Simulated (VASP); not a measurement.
# YCu (R3m) in VASP: a series of runs

The runs below take YCu through single point, with PBEsol.

Program: VASP 6.6.1. These are calculated values, not measurements. Logs are shortened: lines on timing, memory, paths and dates and some standing lists are left out, and cuts for length are marked.

### Step 1. The cell of the first run

Symmetry: R3m, No. 160, trigonal system. The conventional cell has a = 4.891 Å, b = 4.891 Å, c = 5.990 Å, α = 90.00°, β = 90.00°, γ = 120.00°. Y (site symmetry 3m) has 1 Cu at 1.74 Å within 2.3 Å. Cu (site symmetry 3m) has 1 Y at 1.74 Å within 2.3 Å.

### Step 2. Single point, PBEsol (shortest bond scaled by 0.58)

INCAR reads:

```
ALGO = Normal
EDIFF = 1E-7
ENCUT = 520
GGA = PS
ISIF = 2
ISMEAR = -1
LASPH = True
LCHARG = True
LELF = True
LREAL = False
LVHAR = True
LWAVE = False
NBANDS = 18
NELM = 60
PREC = Accurate
SIGMA = 0.05
```

KPOINTS reads:

```
k-points
0
Gamma
  9 9 9
```

POSCAR reads:

```
YCu
1.0
    3.4581153900      0.0000000000      0.0000000000
    0.0000000000      3.4581153900      0.0000000000
    0.0000000000      0.0000000000      3.4581153900
Y Cu
1 1
Direct
   -0.1050000000     -0.1050000000     -0.1050000000
    0.6050000000      0.6050000000      0.6050000000
```

Potentials or basis: VASP PAW PBE potentials, release 64 (Y_sv, Cu).

Launch:

```console
$ cat potpaw_PBE.64/Y_sv/POTCAR potpaw_PBE.64/Cu/POTCAR > POTCAR
$ mpirun -np 1 vasp_std > vasp.out
```

OUTCAR:

```text
EDIFF = 1E-7
   ENCUT = 520
   GGA = PS
   ISIF = 2
   ISMEAR = -1
   LASPH = True
   LREAL = False
   NELM = 60
   PREC = Accurate

 ion  position               nearest neighbor table
   1  0.895  0.895  0.895-   2 1.74   2 2.84   2 2.84   2 2.84
   2  0.605  0.605  0.605-   1 1.74   1 2.84   1 2.84   1 2.84

 -----------------------------------------------------------------------------
|                                                                             |
|           W    W    AA    RRRRR   N    N  II  N    N   GGGG   !!!           |
|           W    W   A  A   R    R  NN   N  II  NN   N  G    G  !!!           |
|           W    W  A    A  R    R  N N  N  II  N N  N  G       !!!           |
|           W WW W  AAAAAA  RRRRR   N  N N  II  N  N N  G  GGG   !            |
|           WW  WW  A    A  R   R   N   NN  II  N   NN  G    G                |
|           W    W  A    A  R    R  N    N  II  N    N   GGGG   !!!           |
|                                                                             |
|     The distance between some ions is very small. Please check the          |
|     nearest-neighbor list in the OUTCAR file.                               |
|     I HOPE YOU KNOW WHAT YOU ARE DOING!                                     |
|                                                                             |
 -----------------------------------------------------------------------------

  LATTYP: Found a simple cubic cell.
 ALAT       =     3.4581153900

  Lattice vectors:

 A1 = (   3.4581153900,   0.0000000000,   0.0000000000)
 A2 = (   0.0000000000,   3.4581153900,   0.0000000000)
 A3 = (   0.0000000000,   0.0000000000,   3.4581153900)

Analysis of symmetry for initial positions (statically):
=====================================================================
 Subroutine PRICEL returns:
 Original cell was already a primitive cell.

 Routine SETGRP: Setting up the symmetry group for a
 simple cubic supercell.

 Subroutine GETGRP returns: Found  6 space group operations
 (whereof  6 operations were pure point group operations)
 out of a pool of 48 trial point group operations.

The static configuration has the point symmetry C_3v.

Analysis of symmetry for dynamics (positions and initial velocities):
=====================================================================
 Subroutine PRICEL returns:
 Original cell was already a primitive cell.

 Routine SETGRP: Setting up the symmetry group for a
 simple cubic supercell.

 Subroutine GETGRP returns: Found  6 space group operations
 (whereof  6 operations were pure point group operations)
 out of a pool of 48 trial point group operations.

The dynamic configuration has the point symmetry C_3v.

 Subroutine INISYM returns: Found  6 space group operations
 (whereof  6 operations are pure point group operations),
 and found     1 'primitive' translations

----------------------------------------------------------------------------------------

                                     Primitive cell

  volume of cell :      41.3541

  direct lattice vectors                    reciprocal lattice vectors
     3.458115390  0.000000000  0.000000000     0.289174850  0.000000000  0.000000000
     0.000000000  3.458115390  0.000000000     0.000000000  0.289174850  0.000000000
     0.000000000  0.000000000  3.458115390     0.000000000  0.000000000  0.289174850

  length of vectors
     3.458115390  3.458115390  3.458115390     0.289174850  0.289174850  0.289174850

  position of ions in fractional coordinates (direct lattice)
     0.895000000  0.895000000  0.895000000
     0.605000000  0.605000000  0.605000000

  ion indices of the primitive-cell ions
   primitive index   ion index
                 1           1
                 2           2

----------------------------------------------------------------------------------------

 KPOINTS: k-points

Automatic generation of k-mesh.
 Grid dimensions read from file:
 generate k-points for:    9    9    9

 Generating k-lattice:

  Cartesian coordinates                     Fractional coordinates (reciprocal lattice)
     0.032130539  0.000000000  0.000000000     0.111111111  0.000000000  0.000000000
     0.000000000  0.032130539  0.000000000     0.000000000  0.111111111  0.000000000
     0.000000000  0.000000000  0.032130539     0.000000000  0.000000000  0.111111111

  Length of vectors
     0.032130539  0.032130539  0.032130539

  Shift w.r.t. Gamma in fractional coordinates (k-lattice)
     0.000000000  0.000000000  0.000000000

 Subroutine IBZKPT returns following result:
 ===========================================

 Found     85 irreducible k-points:

 Following reciprocal coordinates:
            Coordinates               Weight
  0.000000  0.000000  0.000000      1.000000
  0.111111  0.000000  0.000000      6.000000
  0.222222  0.000000  0.000000      6.000000
  0.333333  0.000000  0.000000      6.000000
  0.444444  0.000000  0.000000      6.000000
  0.111111  0.111111  0.000000      6.000000
[... 16 lines left out ...]
 -0.333333  0.444444  0.000000     12.000000
  0.444444  0.444444  0.000000      6.000000
 [... further k-points ...]
   k-points           NKPTS =     85   k-points in BZ     NKDIM =     85   number of bands    NBANDS=     18
   number of dos      NEDOS =    301   number of ions     NIONS =      2
   total plane-waves  NPLWV =  21952
   dimension x,y,z NGX =    28 NGY =   28 NGZ =   28
   dimension x,y,z NGXF=    56 NGYF=   56 NGZF=   56
   ions per type =               1   1
   NGX,Y,Z   is equivalent  to a cutoff of  13.46, 13.46, 13.46 a.u.
   NGXF,Y,Z  is equivalent  to a cutoff of  26.92, 26.92, 26.92 a.u.
 SYSTEM =  unknown system
   PREC   = accura    normal or accurate (medium, high low for compatibility)
   ISTART =      0    job   : 0-new  1-cont  2-samecut
   ICHARG =      2    charge: 1-file 2-atom 10-const
   ISPIN  =      1    spin polarized calculation?
   LNONCOLLINEAR =      F non collinear calculations
   LSORBIT =      F    spin-orbit coupling
   LASPH  =      T    aspherical Exc in radial PAW
   ENCUT  =  520.0 eV  38.22 Ry    6.18 a.u.   6.43  6.43  6.43*2*pi/ulx,y,z
   NELM   =     60;   NELMIN=  2; NELMDL= -5     # of ELM steps
   EDIFF  = 0.1E-06   stopping-criterion for ELM
   LREAL  =      F    real-space projection
   EDIFFG = 0.1E-05   stopping-criterion for IOM
   NSW    =      0    number of steps for IOM
   IBRION =     -1    ionic relax: 0-MD 1-quasi-New 2-CG
   NFREE  =      0    steps in history (QN), initial steepest desc. (CG)
   ISIF   =      2    stress and relaxation
   ISYM   =      2    0-nonsym 1-usesym 2-fastsym
   POTIM  = 0.5000    time-step for ionic-motion
   TEBEG  =    0.0;   TEEND  =   0.0 temperature during run
   PSTRESS=    0.0 pullay stress
   NELECT =      22.0000    total number of electrons
   NUPDOWN=      -1.0000    fix difference up-down
   EMIN   =  10.00;   EMAX   =-10.00  energy-range for DOS
   EFERMI =   0.00;   METHOD = LEGACY
   ISMEAR =    -1;   SIGMA  =   0.05  broadening in eV -4-tet -1-fermi 0-gaus
   EFERMI_NEDOS =   21; number of points for ismear=-14 and -15
   IALGO  =     38    algorithm
   IMIX   =      4    mixing-type and parameters
     AMIX     =   0.40;   BMIX     =  1.00
     AMIX_MAG =   1.60;   BMIX_MAG =  1.00
  volume/ion in A,a.u.               =      20.68       139.54
  Fermi-wavevector in a.u.,A,eV,Ry     =   1.326507  2.506735 23.941098  1.759621
  Thomas-Fermi vector in A             =   2.455889
   LORBIT       =      0    0 simple, 1 ext, 2 COOP (PROOUT), +10 PAW based schemes
   GGA     = PS    functional components
   LHFCALC =     F    Hartree Fock is set to
   AEXX    =    0.0000 exact exchange contribution
   IVDW    =     0    specifies the selected vdW correction
   LEPSILON=     F    determine dielectric tensor
   LRPA    =     F    only Hartree local field effects (RPA)
 non-spin polarized calculation
  energy-cutoff  :      520.00
  volume of cell :       41.35
 maximum number of plane-waves:      1141
 NGX is ok and might be reduce to    28
   NGX = 13   NGY = 13   NGZ = 13

 number of electron      22.0000012 magnetization

 Free energy of the ion-electron system (eV)
  ---------------------------------------------------
  ext. energy  EPLUGINS =         0.00000000
  ---------------------------------------------------
  free energy    TOTEN  =        -5.19124466 eV

  energy without entropy =       -5.17313002  energy(sigma->0) =       -5.18218734

 E-fermi :   4.3397     XC(G=0): -10.5976

 val. band max:        4.3379937994   @ k =  -0.4444   0.4444   0.1111
 cond. band min:       4.3492237308   @ k =   0.2222   0.2222   0.0000
 fundamental gap:      0.0112299314
 Fermi energy:         4.3396827635

 k-point     1 :       0.0000    0.0000    0.0000
  band No.  band energies     occupation
      1     -38.2125      2.00000
      2     -19.0401      2.00000
      3     -17.8821      2.00000
      4     -17.8821      2.00000
      5      -2.4110      2.00000
      6      -1.9611      2.00000
[... 10 lines left out ...]
     17      12.7368      0.00000
     18      13.3218      0.00000

 k-point     2 :       0.1111    0.0000    0.0000
  band No.  band energies     occupation
      1     -38.2082      2.00000
      2     -19.0543      2.00000
      3     -17.9182      2.00000
      4     -17.8766      2.00000
      5      -2.3312      2.00000
      6      -1.9813      2.00000
[... 10 lines left out ...]
     17      13.1303      0.00000
     18      13.7385      0.00000

 k-point     3 :       0.2222    0.0000    0.0000
  band No.  band energies     occupation
      1     -38.1973      2.00000
      2     -19.0952      2.00000
      3     -18.0018      2.00000
      4     -17.8626      2.00000
      5      -2.1437      2.00000
      6      -2.0324      2.00000
[... 10 lines left out ...]
     17      13.6111      0.00000
     18      14.6790      0.00000

 k-point     4 :       0.3333    0.0000    0.0000
  band No.  band energies     occupation
      1     -38.1849      2.00000
      2     -19.1510      2.00000
      3     -18.0832      2.00000
      4     -17.8467      2.00000
      5      -2.0901      2.00000
      6      -1.9287      2.00000
[... 10 lines left out ...]
     17      12.7472      0.00000
     18      15.3546      0.00000

 k-point     5 :       0.4444    0.0000    0.0000
  band No.  band energies     occupation
      1     -38.1768      2.00000
      2     -19.1927      2.00000
      3     -18.1286      2.00000
      4     -17.8362      2.00000
      5      -2.1276      2.00000
      6      -1.7560      2.00000
[... 10 lines left out ...]
     17      12.0235      0.00000
     18      14.6420      0.00000

 k-point     6 :       0.1111    0.1111    0.0000
  band No.  band energies     occupation
      1     -38.2039      2.00000
      2     -19.0701      2.00000
      3     -17.9307      2.00000
      4     -17.8923      2.00000
      5      -2.2809      2.00000
      6      -1.9420      2.00000
[... 307 lines left out ...]
 k-point    21 :      -0.3333    0.3333    0.0000
  band No.  band energies     occupation
      1     -38.1585      2.00000
      2     -19.2125      2.00000
      3     -18.1955      2.00000
      4     -17.9232      2.00000
      5      -1.9342      2.00000
      6      -1.8310      2.00000
[... 10 lines left out ...]
     17      11.6461      0.00000
     18      14.3376      0.00000

 k-point    22 :       0.4444    0.3333    0.0000
  band No.  band energies     occupation
      1     -38.1506      2.00000
      2     -19.2472      2.00000
      3     -18.2284      2.00000
      4     -17.9246      2.00000
      5      -1.9667      2.00000
      6      -1.6410      2.00000
[... 10 lines left out ...]
     17      12.1134      0.00000
     18      13.2194      0.00000

 k-point    23 :      -0.3333    0.4444    0.0000
  band No.  band energies     occupation
      1     -38.1506      2.00000
      2     -19.2433      2.00000
      3     -18.2328      2.00000
      4     -17.9243      2.00000
      5      -1.9443      2.00000
      6      -1.7172      2.00000
[... 10 lines left out ...]
     17      12.0919      0.00000
     18      13.5329      0.00000

 k-point    24 :       0.4444    0.4444    0.0000
  band No.  band energies     occupation
      1     -38.1428      2.00000
      2     -19.2694      2.00000
      3     -18.2688      2.00000
      4     -17.9295      2.00000
      5      -1.9277      2.00000
      6      -1.5576      2.00000
[... 10 lines left out ...]
     17      12.1481      0.00000
     18      12.7458      0.00000

 [... further k-points ...]

------------------------ aborting loop because EDIFF is reached ----------------------------------------

  FORCE on cell =-STRESS in cart. coord.  units (eV):
  Direction    XX          YY          ZZ          XY          YZ          ZX
  --------------------------------------------------------------------------------------
  -------------------------------------------------------------------------------------
  Total       12.3568205     12.3568205     12.3568205     11.1102377     11.1102377     11.1102377
  in kB      478.7390772    478.7390772    478.7390772    430.4428414    430.4428414    430.4428414
  external PRESSURE =     478.7390772 kB  Pullay stress =       0.0000000 kB

 VOLUME and BASIS-vectors are now :
 -----------------------------------------------------------------------------
  energy-cutoff  :      520.00
  volume of cell :       41.35
      direct lattice vectors                 reciprocal lattice vectors
     3.458115390  0.000000000  0.000000000     0.289174850  0.000000000  0.000000000
     0.000000000  3.458115390  0.000000000     0.000000000  0.289174850  0.000000000
     0.000000000  0.000000000  3.458115390     0.000000000  0.000000000  0.289174850

 POSITION                                       TOTAL-FORCE (eV/Angst)
 -----------------------------------------------------------------------------------
      3.09501      3.09501      3.09501        12.327882     12.327882     12.327882
      2.09216      2.09216      2.09216       -12.327882    -12.327882    -12.327882
 -----------------------------------------------------------------------------------
    total drift:                                0.000950      0.000950      0.000934

  FREE ENERGIE OF THE ION-ELECTRON SYSTEM (eV)
  ---------------------------------------------------
  free  energy   TOTEN  =        -5.1912446570 eV

  energy  without entropy=       -5.1731300220  energy(sigma->0) =       -5.18218734
```

Wall time 29 s (1 thread of Intel Xeon 6975P-C (Granite Rapids), shared host); peak memory 0.22 GiB.

What came out:

```yaml
Free_energy: -5.1912 eV
Pressure: 47.9 GPa
Largest_force: 21.353 eV/Å
Band_gap_on_the_k_mesh: zero (bands 11 and 12 overlap by 1.33 eV)
```

Forces on the atoms (eV/Å):
```
Y    12.328  12.328  12.328
Cu  -12.328 -12.328 -12.328
```

Caveat: the cell differs from its parent crystal (shortest bond scaled by 0.58); atoms lie so close that the PAW spheres overlap strongly, which falsifies energies and pressures; the cell stands under pressure; the PAW data sets were made with another functional, which shifts forces and pressure a little.

(Part 1 of 2 ends here.)
